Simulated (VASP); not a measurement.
# In8BAs8Cl3 in VASP: a series of runs, part 2 of 2

VASP 6.6.1. The steps go on from the part before.

**4. Single point, PBE**

Contents of INCAR:

```
SYSTEM = In8BAs8Cl3
  ALGO = Normal
  EDIFF = 1E-6
  ENCUT = 520
  GGA = PE
  ISIF = 2
  ISMEAR = -1
  LASPH = .TRUE.
  LCHARG = .TRUE.
  LELF = .TRUE.
  LREAL = Auto
  LVHAR = .TRUE.
  LWAVE = .FALSE.
  NBANDS = 100
  NELM = 80
  PREC = Accurate
  SIGMA = 0.1
```

Contents of KPOINTS:

```
k-points
0
G
  1 2 1
  0 0 0
```

Contents of POSCAR:

```
In8BAs8Cl3
1.0
    8.6367770000      0.0000000000      0.0000000000
    0.0000000000      6.1071230000      0.0000000000
    0.0000000000      0.0000000000     19.4775820000
In As B Cl
8 8 1 3
Direct
   -0.0059744509      0.8162599640      0.1607078332
    0.2500006658      0.2500031521      0.0513410751
    0.7500019973      0.2500031521      0.0513410751
    0.5088240671      0.8583419722      0.1695590346
    0.5043548074      0.7754060300      0.3756267077
    0.7394425027      0.3392923313      0.2805789754
    0.2430999434      0.3527847728      0.2714505322
   -0.0070512415      0.8241523873      0.3645524378
    0.0000000000      0.0000000000      0.0513410751
    0.7445601525      0.5683363508      0.1524008473
    0.2429725811      0.5655854647      0.1491098844
    0.5000013315      0.0000000000      0.0513410751
    0.4931006092      0.0901406440      0.2804249521
    0.2277006805      0.5898522103      0.4111547316
    0.7385046528      0.5472134752      0.3898379173
    0.0069817711      0.0708189437      0.2662804859
    0.6212850002      0.7057332888      0.5763035679
    0.4424219822      0.8335839969      0.5491338709
    0.6056194342      0.4285160132      0.5785061000
    0.8078129145      0.8355325413      0.5942164690
```

Potentials or basis: VASP PAW PBE potentials, release 64 (In_d, As, B, Cl).

The run is started by

```console
> cat potpaw_PBE.64/In_d/POTCAR potpaw_PBE.64/As/POTCAR potpaw_PBE.64/B/POTCAR potpaw_PBE.64/Cl/POTCAR > POTCAR
> mpirun -np 1 vasp_std > vasp.out
```

OUTCAR:

```text
SYSTEM = In8BAs8Cl3
   EDIFF = 1E-6
   ENCUT = 520
   GGA = PE
   ISIF = 2
   ISMEAR = -1
   LASPH = .TRUE.
   LREAL = Auto
   NELM = 80
   PREC = Accurate

 ion  position               nearest neighbor table
   1  0.994  0.816  0.161-   9 2.41  16 2.58  10 2.64  11 2.65   8 3.97   3 4.00
   2  0.250  0.250  0.051-  12 2.64   9 2.64  11 2.71   4 4.00
   3  0.750  0.250  0.051-   9 2.64  12 2.64  10 2.77   4 3.92   1 4.00
   4  0.509  0.858  0.170-  12 2.46  13 2.59  10 2.72  11 2.94   3 3.92   2 4.00
   5  0.504  0.775  0.376-  15 2.47  13 2.67  14 2.73   6 3.83   7 3.98
   6  0.739  0.339  0.281-  15 2.48  13 2.62  16 2.85  10 2.86   5 3.83
[... 424 lines left out ...]
  Total        5.8026207      3.3785325      9.7379603     -2.2191953     -4.5081884      0.6382256
  in kB        9.0492243      5.2688431     15.1864117     -3.4608493     -7.0305487      0.9953169
  external PRESSURE =       9.8348264 kB  Pullay stress =       0.0000000 kB

 VOLUME and BASIS-vectors are now :
 -----------------------------------------------------------------------------
  energy-cutoff  :      520.00
  volume of cell :     1027.36
      direct lattice vectors                 reciprocal lattice vectors
     8.636777000  0.000000000  0.000000000     0.115783932  0.000000000  0.000000000
     0.000000000  6.107123000  0.000000000     0.000000000  0.163743222  0.000000000
     0.000000000  0.000000000 19.477582000     0.000000000  0.000000000  0.051341075

 POSITION                                       TOTAL-FORCE (eV/Angst)
 -----------------------------------------------------------------------------------
      8.58518      4.98500      3.13020        -0.071207     -1.059864      1.167800
      2.15920      1.52680      1.00000        -0.019523     -0.028223      0.761453
      6.47760      1.52680      1.00000         0.025867      0.160142      0.806598
      4.39460      5.24200      3.30260        -0.362890     -1.058784      0.645601
      4.35600      4.73550      7.31630        -1.794428      0.520447     -0.467382
      6.38640      2.07210      5.46500         0.637046     -0.351173     -1.650743
[... 12 lines left out ...]
      5.23060      2.61700     11.26790         0.288457     -1.023673      0.318538
      6.97690      5.10270     11.57390        -1.728295     -0.409062     -0.336705
 -----------------------------------------------------------------------------------
    total drift:                               -0.004513     -0.030921     -0.038871

  FREE ENERGIE OF THE ION-ELECTRON SYSTEM (eV)
  ---------------------------------------------------
  free  energy   TOTEN  =       -69.9218855860 eV

  energy  without entropy=      -69.7941425219  energy(sigma->0) =      -69.85801405
```

stdout:

```text
POSCAR found type information on POSCAR InAsB Cl
 POSCAR found :  4 types and      20 ions
 scaLAPACK will be used
 LDA part: xc-table for (Slater+PW92), standard interpolation
 POSCAR, INCAR and KPOINTS ok, starting setup
 FFT: planning ... GRIDC
 FFT: planning ... GRID_SOFT
 FFT: planning ... GRID
 WAVECAR not read
 entering main loop
```

Wall time 5.5 min (1 thread of Intel Xeon 6975P-C (Granite Rapids), shared host); peak memory 0.94 GiB.

Results:

| Quantity | Value |
| --- | --- |
| Free energy | -69.9219 eV |
| Largest force | 2.831 eV/Å |
| Band gap on the k mesh | 0.27 eV |

Forces on the atoms (eV/Å):
```
In  -0.071 -1.060  1.168
In  -0.020 -0.028  0.761
In   0.026  0.160  0.807
In  -0.363 -1.059  0.646
In  -1.794  0.520 -0.467
In   0.637 -0.351 -1.651
In   0.071  0.430  0.612
In  -0.097 -1.425  0.998
As  -0.013  1.096 -2.611
As  -0.207 -0.456  0.401
As   0.686  0.162  0.289
As  -0.074  0.526 -1.978
As  -0.192 -0.099  0.607
As   0.484 -0.206 -0.698
As   1.581  0.190  1.104
As  -0.740  1.567 -0.220
B    0.280  1.112 -0.261
Cl   1.247  0.354  0.512
Cl   0.288 -1.024  0.319
Cl  -1.728 -0.409 -0.337
```

Caveat: the k points lie up to 0.73 Å⁻¹ apart; the atoms stand as in a frame of molecular dynamics; spin-orbit coupling is left out, which moves the levels of the heavy elements.

**5. Overview**

```csv
cell,gap on the mesh (eV),largest force (eV/Å)
"as given, atomic positions A",0.30,1.57
"as given, atomic positions B",0.33,2.02
"as given, atomic positions C",0.27,2.83
```

Alike in all rows: task single point; level PBE; potentials or basis VASP PAW PBE potentials, release 64 (In_d, As, B, Cl); no spin polarisation; k mesh 1 × 2 × 1; cutoff (eV) 520; smearing fermi-dirac 0.1 eV.

Caveats: all runs use coarse meshes; spin-orbit coupling is left out, which moves the levels of the heavy elements; the atoms stand as in a frame of molecular dynamics (at least some runs).

Total energies depend on the potentials used, so only differences within one code and one set of settings carry meaning.
